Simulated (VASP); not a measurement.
## WN2: band edges, masses and strain

Wanted: where the band edges of WN2 lie, how heavy the carriers are and how strain moves the gap. The start is a computed cell from the Materials Project.

Calculated with VASP 6.6.1; LDA; plane waves and PAW (W, N), in the first sound run; inputs show where later runs differ.

### Step 1. Starting point

Symmetry: P-6m2, No. 187, hexagonal system. Conventional cell: a = 2.916 Å, b = 2.916 Å, c = 3.901 Å, α = 90.00°, β = 90.00°, γ = 120.00°. Nearest to W lie 6 N at 2.09 Å. Nearest to N lie 1 N at 1.42 Å and 3 W at 2.09 Å. Farther neighbours and most contacts between anions are not listed.

Coordinates:

```cif
data_structure
_symmetry_space_group_name_H-M 'P-6m2'
_symmetry_Int_Tables_number 187
_cell_length_a 2.9164
_cell_length_b 2.9164
_cell_length_c 3.9011
_cell_angle_alpha 90.000
_cell_angle_beta 90.000
_cell_angle_gamma 120.000
_cell_volume 28.74
loop_
_atom_site_label
_atom_site_type_symbol
_atom_site_symmetry_multiplicity
_atom_site_Wyckoff_symbol
_atom_site_fract_x
_atom_site_fract_y
_atom_site_fract_z
_atom_site_occupancy
W1 W 1 f 0.66667 0.33333 0.50000 1
N1 N 2 g 0.00000 0.00000 0.81825 1
```

### Step 2. Relaxation of the atoms

The cell is kept as given; the atoms are relaxed first, so that no residual force shifts the band edges.

File INCAR:

```
SYSTEM = WN2
PREC = Accurate
ENCUT = 520
EDIFF = 1E-06
NELM = 100
ISMEAR = 0
SIGMA = 0.02
LREAL = .FALSE.
ALGO = Normal
GGA = CA
NBANDS = 14
LASPH = .TRUE.
LORBIT = 11
LWAVE = .FALSE.
LCHARG = .FALSE.
KPAR = 4
IBRION = 2
NSW = 40
ISIF = 2
EDIFFG = -0.005
```

File POSCAR:

```
WN2
1.0
    2.9164120520      0.0000000000      0.0000000000
   -1.4582060260      2.5256869250      0.0000000000
    0.0000000000      0.0000000000      3.9011090000
W N
1 2
Direct
    0.6666666670      0.3333333330      0.5000000000
    0.0000000000      0.0000000000      0.8182490000
    0.0000000000      0.0000000000      0.1817510000
```

File KPOINTS:

```
Automatic mesh
0
Gamma
10 10 8
0 0 0
```

Potentials, in the order of the species: W and N (LDA family, release 64).

Launch:

```sh
$ mpirun -np 4 vasp_std
```

What it wrote:

```text
[banner, memory and clock lines left out]
running    4 mpi-ranks, on    1 nodes
 distrk:  each k-point on    1 cores,    4 groups
 distr:  one band on    1 cores,    1 groups

 POSCAR found type information on POSCAR W N
 POSCAR found :  2 types and       3 ions
 LDA part: xc-table for (Slater(with rela. corr.)+CA(PZ))
 , standard interpolation
 POSCAR, INCAR and KPOINTS ok, starting setup
 FFT: planning ... GRIDC
 FFT: planning ... GRID_SOFT
 FFT: planning ... GRID
 WAVECAR not read
 entering main loop
       N       E                     dE             d eps       ncg     rms          rms(c)
DAV:   1     0.476826488987E+02    0.47683E+02   -0.78540E+03  1960   0.107E+03
DAV:   2    -0.340853847271E+02   -0.81768E+02   -0.74656E+02  2536   0.238E+02
DAV:   3    -0.374206211318E+02   -0.33352E+01   -0.32889E+01  2470   0.455E+01
DAV:   4    -0.374477192420E+02   -0.27098E-01   -0.27084E-01  2274   0.424E+00
DAV:   5    -0.374479546486E+02   -0.23541E-03   -0.23540E-03  2404   0.348E-01    0.370E+01
DAV:   6    -0.344160085982E+02    0.30319E+01   -0.88007E+00  2334   0.274E+01    0.120E+01
DAV:   7    -0.340809421822E+02    0.33507E+00   -0.12917E+00  2340   0.121E+01    0.115E+01
DAV:   8    -0.339945654174E+02    0.86377E-01   -0.18099E-01  2422   0.439E+00    0.186E+00
DAV:   9    -0.339888030706E+02    0.57623E-02   -0.23814E-02  2296   0.141E+00    0.696E-01
DAV:  10    -0.339884776074E+02    0.32546E-03   -0.15086E-03  2452   0.300E-01    0.682E-02
DAV:  11    -0.339884768453E+02    0.76217E-06   -0.55402E-05  2374   0.588E-02    0.495E-02
DAV:  12    -0.339884774558E+02   -0.61054E-06   -0.67536E-06  2534   0.216E-02
   1 F= -.33988477E+02 E0= -.33988477E+02  d E =-.339885E+02
 curvature:   0.00 expect dE= 0.000E+00 dE for cont linesearch  0.000E+00
 trial: gam= 0.00000 g(F)=  0.900E-03 g(S)=  0.000E+00 ort = 0.000E+00 (trialstep = 0.100E+01)
 search vector abs. value=  0.900E-03
 bond charge predicted
       N       E                     dE             d eps       ncg     rms          rms(c)
DAV:   1    -0.339880243638E+02    0.45248E-03   -0.17970E-01  2026   0.349E+00    0.144E-01
DAV:   2    -0.339881674449E+02   -0.14308E-03   -0.24041E-03  2644   0.472E-01    0.201E-01
DAV:   3    -0.339881555050E+02    0.11940E-04   -0.27843E-05  2134   0.517E-02    0.156E-01
DAV:   4    -0.339881324453E+02    0.23060E-04   -0.39452E-05  2446   0.603E-02    0.129E-02
DAV:   5    -0.339881325211E+02   -0.75725E-07   -0.43549E-06  2230   0.173E-02
   2 F= -.33988133E+02 E0= -.33988133E+02  d E =0.344935E-03
 trial-energy change:    0.000345  1 .order    0.000365   -0.000900    0.001630
 step:   0.3668(harm=  0.3558)  dis= 0.00171  next Energy=   -33.988644 (dE=-0.166E-03)
 bond charge predicted
       N       E                     dE             d eps       ncg     rms          rms(c)
DAV:   1    -0.339886061607E+02   -0.47372E-03   -0.71865E-02  2056   0.221E+00    0.884E-02
DAV:   2    -0.339886600319E+02   -0.53871E-04   -0.94296E-04  2602   0.297E-01    0.125E-01
DAV:   3    -0.339886550516E+02    0.49803E-05   -0.11130E-05  2170   0.327E-02    0.969E-02
DAV:   4    -0.339886454575E+02    0.95941E-05   -0.16928E-05  2446   0.395E-02    0.741E-03
DAV:   5    -0.339886454917E+02   -0.34143E-07   -0.19124E-06  1870   0.113E-02
   3 F= -.33988645E+02 E0= -.33988645E+02  d E =-.168036E-03
 curvature:  -0.18 expect dE=-0.108E-12 dE for cont linesearch -0.108E-12
 trial: gam=-0.00003 g(F)=  0.606E-12 g(S)=  0.000E+00 ort = 0.234E-07 (trialstep = 0.873E+00)
 search vector abs. value=  0.100E-09
 reached required accuracy - stopping structural energy minimisation
```

Wall time 14 s (4 MPI ranks of Intel Xeon Platinum 8488C (Sapphire Rapids), shared host); peak memory 0.6 GiB; 52 s of CPU time.

Lines that name or quote the potential files are left out of all logs, and their timing lines are given in words.

From OUTCAR (step 2):

```text
ion  position               nearest neighbor table
   1  0.667  0.333  0.500-   2 2.09   3 2.09   2 2.09   3 2.09   2 2.09   3 2.09
   2  0.000  0.000  0.818-   3 1.42   1 2.09   1 2.09   1 2.09
   3  0.000  0.000  0.182-   2 1.42   1 2.09   1 2.09   1 2.09

  LATTYP: Found a hexagonal cell.
 ALAT       =     2.9164120520
 C/A-ratio  =     1.3376398569

 Subroutine GETGRP returns: Found 12 space group operations
 (whereof 12 operations were pure point group operations)

The static configuration has the point symmetry D_3h.

 Found     70 irreducible k-points:

   k-points           NKPTS =     70   k-points in BZ     NKDIM =     70   number of bands    NBANDS=     14

   dimension x,y,z NGX =    24 NGY =   24 NGZ =   30
   dimension x,y,z NGXF=    48 NGYF=   48 NGZF=   60

   ENCUT  =  520.0 eV  38.22 Ry    6.18 a.u.   5.42  5.42  7.25*2*pi/ulx,y,z

   NELECT =      16.0000    total number of electrons

 k-points in reciprocal lattice and weights: Automatic mesh
   0.00000000  0.00000000  0.00000000       0.001
   0.10000000  0.00000000  0.00000000       0.007
   0.20000000  0.00000000  0.00000000       0.007
   0.30000000  0.00000000  0.00000000       0.007
   0.40000000 -0.00000000  0.00000000       0.007
   0.50000000  0.00000000  0.00000000       0.004
   0.10000000  0.10000000  0.00000000       0.007
   0.20000000  0.10000000  0.00000000       0.015
   0.30000000  0.10000000  0.00000000       0.015
[...]
0.40000000  0.20000000  0.50000000       0.007
   0.30000000  0.30000000  0.50000000       0.007

 average (electrostatic) potential at core
       1 -38.8233       2 -62.2076       3 -62.2076

 E-fermi :   7.9377

 k-point     1 :       0.0000    0.0000    0.0000
  band No.  band energies     occupation
    ...
      4       1.8180      2.00000
      5       1.8180      2.00000
      6       5.8114      2.00000
      7       5.8114      2.00000
      8       6.6792      2.00000
      9       9.1813      0.00000
     10       9.1813      0.00000
     11      11.5479      0.00000
     12      12.1620      0.00000
     13      12.1620      0.00000
    ...

 k-point     2 :       0.1000    0.0000    0.0000
  band No.  band energies     occupation
    ...
      4       1.3993      2.00000
      5       1.9507      2.00000
      6       5.5737      2.00000
      7       5.7605      2.00000
      8       6.3783      2.00000
      9       9.2389      0.00000
     10       9.3399      0.00000
     11      12.1204      0.00000
     12      12.3688      0.00000
     13      12.5110      0.00000
    ...

 k-point     3 :       0.2000    0.0000    0.0000
  band No.  band energies     occupation
    ...
      4       0.5295      2.00000
      5       2.2764      2.00000
      6       5.0408      2.00000
      7       5.5632      2.00000
      8       5.7718      2.00000
      9       9.4897      0.00000
     10       9.7793      0.00000
     11      12.1947      0.00000
     12      13.3368      0.00000
     13      14.2234      0.00000
    ...

  Total       -2.0616330     -2.0616330     -2.1993847     -0.0000000      0.0000000      0.0000000
  in kB     -114.9490700   -114.9490700   -122.6295977     -0.0000000      0.0000000      0.0000000
  external PRESSURE =    -117.5092459 kB  Pullay stress =       0.0000000 kB

  energy-cutoff  :      520.00
  volume of cell :       28.74
      direct lattice vectors                 reciprocal lattice vectors
     2.916412052  0.000000000  0.000000000     0.342887076  0.197965945  0.000000000
    -1.458206026  2.525686925  0.000000000     0.000000000  0.395931891  0.000000000
     0.000000000  0.000000000  3.901109000     0.000000000  0.000000000  0.256337365

 POSITION                                       TOTAL-FORCE (eV/Angst)
 -----------------------------------------------------------------------------------
      1.45821      0.84190      1.95055        -0.000000      0.000000     -0.000000
      0.00000      0.00000      3.19379         0.000000     -0.000000      0.000003
      0.00000      0.00000      0.70732         0.000000      0.000000     -0.000003
 -----------------------------------------------------------------------------------
    total drift:                                0.000000     -0.000000      0.000000

  FREE ENERGIE OF THE ION-ELECTRON SYSTEM (eV)
  ---------------------------------------------------
  free  energy   TOTEN  =       -33.9886454917 eV

  energy  without entropy=      -33.9886454917  energy(sigma->0) =      -33.98864549

 reached required accuracy - stopping structural energy minimisation

 total charge
# of ion       s       p       d       tot
------------------------------------------
    1        0.600   0.880   4.426   5.906
    2        1.213   2.511   0.000   3.725
    3        1.213   2.511   0.000   3.725
--------------------------------------------------
tot          3.026   5.903   4.426  13.356

[... 3 further parts left out ...]
```

The gap is read on the k-mesh alone, so it is an upper bound where the band edges lie off the mesh. The data set W keeps the semicore shell frozen, which is cheaper and a little less accurate. The run keeps the 12 symmetry operations of its start, so it cannot find a distortion of lower symmetry.

No atom moved by 0.005 Å in the relaxation.

This step gave:

```
SCF cycles                     : 22
electrons                      : 16
bands                          : 14
irreducible k-points           : 70
symmetry operations            : 12
free energy (TOTEN)            : -33.99 eV
Fermi energy                   : 7.938 eV
pressure                       : -11.75 GPa
metallic                       : no
valence top at k               : 0.3, 0.3, 0.5
conduction bottom at k         : 0, 0, 0
least direct gap at k          : 0.3, 0.3, 0.5
gap on the k-mesh              : 1.427 eV
least direct gap on the k-mesh : 1.432 eV
```

### Step 3. Bands on a dense mesh

A dense even mesh and a path are solved together, since either alone can miss a band edge.

INCAR: that of step 2 with these lines changed.

```diff
@@ -10,3 +10,3 @@
 GGA = CA
-NBANDS = 14
+NBANDS = 21
 LASPH = .TRUE.
@@ -16,5 +16,2 @@
 KPAR = 4
-IBRION = 2
-NSW = 40
 ISIF = 2
-EDIFFG = -0.005
```

File POSCAR:

```
WN2
1.0
    2.9164120520      0.0000000000      0.0000000000
   -1.4582060260      2.5256869250      0.0000000000
    0.0000000000      0.0000000000      3.9011090000
W N
1 2
Direct
    0.6666666670      0.3333333330      0.5000000000
    0.0000000000      0.0000000000      0.8186871554
    0.0000000000      0.0000000000      0.1813128446
```

File KPOINTS:

```
Automatic mesh
0
Gamma
16 16 10
0 0 0
```

File KPOINTS_OPT:

```
Line mode
24
Line-mode
Reciprocal
  0.00000000   0.00000000   0.00000000 GAMMA
  0.50000000   0.00000000   0.00000000 M

  0.50000000   0.00000000   0.00000000 M
  0.33333333   0.33333333   0.00000000 K

  0.33333333   0.33333333   0.00000000 K
  0.00000000   0.00000000   0.00000000 GAMMA

  0.00000000   0.00000000   0.00000000 GAMMA
  0.00000000   0.00000000   0.50000000 A

  0.00000000   0.00000000   0.50000000 A
  0.50000000   0.00000000   0.50000000 L

  0.50000000   0.00000000   0.50000000 L
  0.33333333   0.33333333   0.50000000 H

  0.33333333   0.33333333   0.50000000 H
  0.00000000   0.00000000   0.50000000 A

  0.50000000   0.00000000   0.50000000 L
  0.50000000   0.00000000   0.00000000 M

  0.33333333   0.33333333   0.00000000 K
  0.33333333   0.33333333   0.50000000 H
```

Launch:

```sh
$ mpirun -np 4 vasp_std
```

What it wrote:

```text
[... set-up lines as in an earlier step ...]
 entering main loop
       N       E                     dE             d eps       ncg     rms          rms(c)
DAV:   1     0.418877413896E+02    0.41888E+02   -0.73204E+03  7560   0.713E+02
DAV:   2    -0.349799589095E+02   -0.76868E+02   -0.70657E+02  9256   0.181E+02
DAV:   3    -0.374440690191E+02   -0.24641E+01   -0.24296E+01  8873   0.287E+01
DAV:   4    -0.374506995488E+02   -0.66305E-02   -0.66297E-02  8430   0.169E+00
DAV:   5    -0.374507169039E+02   -0.17355E-04   -0.17355E-04  8790   0.832E-02    0.369E+01
DAV:   6    -0.344097127968E+02    0.30410E+01   -0.22853E+00  8804   0.183E+01    0.117E+01
DAV:   7    -0.340840801537E+02    0.32563E+00   -0.57313E-01  8115   0.822E+00    0.117E+01
DAV:   8    -0.339971965675E+02    0.86884E-01   -0.14352E-01  8679   0.308E+00    0.238E+00
DAV:   9    -0.339890876834E+02    0.81089E-02   -0.19263E-02  8210   0.103E+00    0.897E-01
DAV:  10    -0.339886827948E+02    0.40489E-03   -0.11806E-03  8673   0.202E-01    0.567E-02
DAV:  11    -0.339886801337E+02    0.26611E-05   -0.60887E-05  8545   0.481E-02    0.499E-02
DAV:  12    -0.339886802082E+02   -0.74537E-07   -0.47888E-06  8560   0.145E-02
   1 F= -.33988680E+02 E0= -.33988680E+02  d E =-.207026E-58
 Start KPOINTS_OPT (optional k-point list driver)
k-point batch [1-180\216]
       N       E                     dE             ncg
DAV:   1     0.140255416042E+05   -0.76837E+05     7560
DAV:   2     0.396072021346E+03   -0.13629E+05     9255
DAV:   3    -0.411786632822E+02   -0.43725E+03     8917
DAV:   4    -0.424908866000E+02   -0.13122E+01     8558
DAV:   5    -0.424959142542E+02   -0.50277E-02     8874
DAV:   6    -0.424959453677E+02   -0.31113E-04     8464
DAV:   7    -0.424959456571E+02   -0.28938E-06     7475
k-point batch [181-216\216]
       N       E                     dE             ncg
DAV:   1     0.750904725388E+05   -0.23193E+05     1512
DAV:   2     0.724565186184E+05   -0.26340E+04     1798
DAV:   3     0.723746729062E+05   -0.81846E+02     1762
DAV:   4     0.723744380787E+05   -0.23483E+00     1680
DAV:   5     0.723744372001E+05   -0.87865E-03     1752
DAV:   6     0.723744371949E+05   -0.51931E-05     1661
DAV:   7     0.723744371948E+05   -0.52023E-07     1484
```

The job ended after 38 s (4 MPI ranks; peak memory 1.1 GiB; 2.4 min of CPU time).

Parts of OUTCAR (step 3):

```text
The static configuration has the point symmetry D_3h.

 Found    180 irreducible k-points:

   k-points           NKPTS =    180   k-points in BZ     NKDIM =    180   number of bands    NBANDS=     21

   NELECT =      16.0000    total number of electrons

 E-fermi :   8.0697

 k-point     1 :       0.0000    0.0000    0.0000
  band No.  band energies     occupation
    ...
      4       1.8180      2.00000
      5       1.8180      2.00000
      6       5.8115      2.00000
      7       5.8115      2.00000
      8       6.6794      2.00000
      9       9.1816      0.00000
     10       9.1816      0.00000
     11      11.5477      0.00000
     12      12.1622      0.00000
     13      12.1622      0.00000
    ...

 k-point     2 :       0.0625   -0.0000    0.0000
  band No.  band energies     occupation
    ...
      4       1.6438      2.00000
      5       1.8714      2.00000
      6       5.7139      2.00000
      7       5.7931      2.00000
      8       6.5557      2.00000
      9       9.2023      0.00000
     10       9.2396      0.00000
     11      11.8884      0.00000
     12      12.1402      0.00000
     13      12.3041      0.00000
    ...

  Total       -2.0629702     -2.0629702     -2.1983254      0.0000000      0.0000000      0.0000000
  in kB     -115.0236273   -115.0236273   -122.5705357      0.0000000      0.0000000      0.0000000
  external PRESSURE =    -117.5392634 kB  Pullay stress =       0.0000000 kB

 POSITION                                       TOTAL-FORCE (eV/Angst)
 -----------------------------------------------------------------------------------
      1.45821      0.84190      1.95055        -0.000000     -0.000000      0.000000
      0.00000      0.00000      3.19379         0.000000      0.000000     -0.000733
      0.00000      0.00000      0.70732         0.000000      0.000000      0.000733
 -----------------------------------------------------------------------------------
    total drift:                                0.000000     -0.000000      0.000000

  FREE ENERGIE OF THE ION-ELECTRON SYSTEM (eV)
  ---------------------------------------------------
  free  energy   TOTEN  =       -33.9886802082 eV

  energy  without entropy=      -33.9886802082  energy(sigma->0) =      -33.98868021

[... 6 parts as in an earlier step ...]

[... 7 further parts left out ...]
```

Numbers from this step:

```
SCF cycles                        : 12
bands                             : 21
irreducible k-points              : 180
Fermi energy                      : 8.070 eV
least gap on mesh and path        : 1.159 eV
least direct gap on mesh and path : 1.435 eV
valence top at k                  : 0.3333, 0.3333, 0.5
conduction bottom at k            : 0.2754, 0.2754, 0.5
least direct gap at k             : 0.3043, 0.3043, 0.5
```

Electronic bands along the path, in eV, zero at the valence-band top; v1 is the highest filled band, c1 the lowest empty one:

```
          point     v4     v3     v2     v1    c1    c2    c3    c4
              Γ  -6.09  -2.09  -2.09  -1.23  1.28  1.28  3.64  4.26
0.52 of the way  -5.41  -3.21  -2.54  -2.41  1.89  2.17  4.48  6.00
              M  -4.98  -3.92  -3.10  -2.30  3.12  3.29  5.35  7.25
0.48 of the way  -5.88  -5.26  -1.99  -1.60  2.16  4.14  4.95  7.58
              K  -7.11  -5.98  -1.44  -0.75  1.25  4.65  4.72  7.88
0.52 of the way  -5.55  -3.87  -2.46  -1.91  1.87  2.42  4.34  6.23
              Γ  -6.09  -2.09  -2.09  -1.23  1.28  1.28  3.64  4.26
0.48 of the way  -5.78  -3.10  -3.10  -1.72  2.08  2.08  3.91  4.22
              A  -5.01  -4.39  -4.39  -3.24  2.41  2.41  4.58  4.58
0.48 of the way  -5.79  -5.54  -3.02  -2.09  2.68  3.17  3.57  4.20
              L  -6.49  -5.52  -1.98  -1.04  3.76  3.77  4.16  4.56
0.52 of the way  -6.11  -5.01  -2.41  -0.63  1.96  3.14  4.35  4.92
              H  -6.17  -3.74  -3.67   0.00  1.64  1.81  4.26  5.56
0.52 of the way  -5.61  -5.42  -2.79  -1.75  2.19  3.34  3.92  4.22
              A  -5.01  -4.39  -4.39  -3.24  2.41  2.41  4.58  4.58
      jump to L  -6.49  -5.52  -1.98  -1.04  3.76  3.77  4.16  4.56
0.48 of the way  -6.12  -3.91  -2.19  -2.19  3.41  3.45  4.81  5.98
              M  -4.98  -3.92  -3.10  -2.30  3.12  3.29  5.35  7.25
      jump to K  -7.11  -5.98  -1.44  -0.75  1.25  4.65  4.72  7.88
0.48 of the way  -7.41  -4.55  -1.96  -1.01  1.49  2.97  5.46  6.21
              H  -6.17  -3.74  -3.67   0.00  1.64  1.81  4.26  5.56
```

Of the projections kept (W, N), the largest for each band there; the rest of the weight can lie on other orbitals:

```
point      v4      v3      v2      v1      c1      c2      c3      c4
    Γ  N 0.51  W 0.54  W 0.54  W 0.82  W 0.70  W 0.70  N 0.59  W 0.62
    M  N 0.84  W 0.61  N 0.61  W 0.87  W 0.86  W 0.99  W 0.62  W 0.55
    K  N 0.70  W 0.66  W 0.89  N 0.77  W 0.91  W 0.78  W 0.82  W 0.50
    Γ  N 0.51  W 0.54  W 0.54  W 0.82  W 0.70  W 0.70  N 0.59  W 0.62
    A  N 0.72  W 0.73  W 0.73  W 0.85  W 0.87  W 0.87  N 0.57  N 0.57
    L  N 0.81  W 0.63  W 0.81  N 0.69  W 0.87  W 0.93  W 0.67  W 0.78
```

At this level the gap is 1.16 eV. At -11.8 GPa the cell is away from the equilibrium volume of this level: left free, it would shrink.

(Part 1 of 11 ends here.)

[Lines on the potential files, build, host, timing and source positions are cut from VASP's logs without a mark.]

[Logs are printed without paths, hosts, clocks, repeated set-up lines and the standing remarks that a program may print on its own settings, such as how far it seeks lower states.]

[Hosts, paths, dates, database ids (printed as entryN), source tags and the programs' standing remarks are cut or masked in the printed files.]

[In band tables of VASP the shares of atoms and orbitals are scaled to a sum of 1 inside the atoms' spheres.]
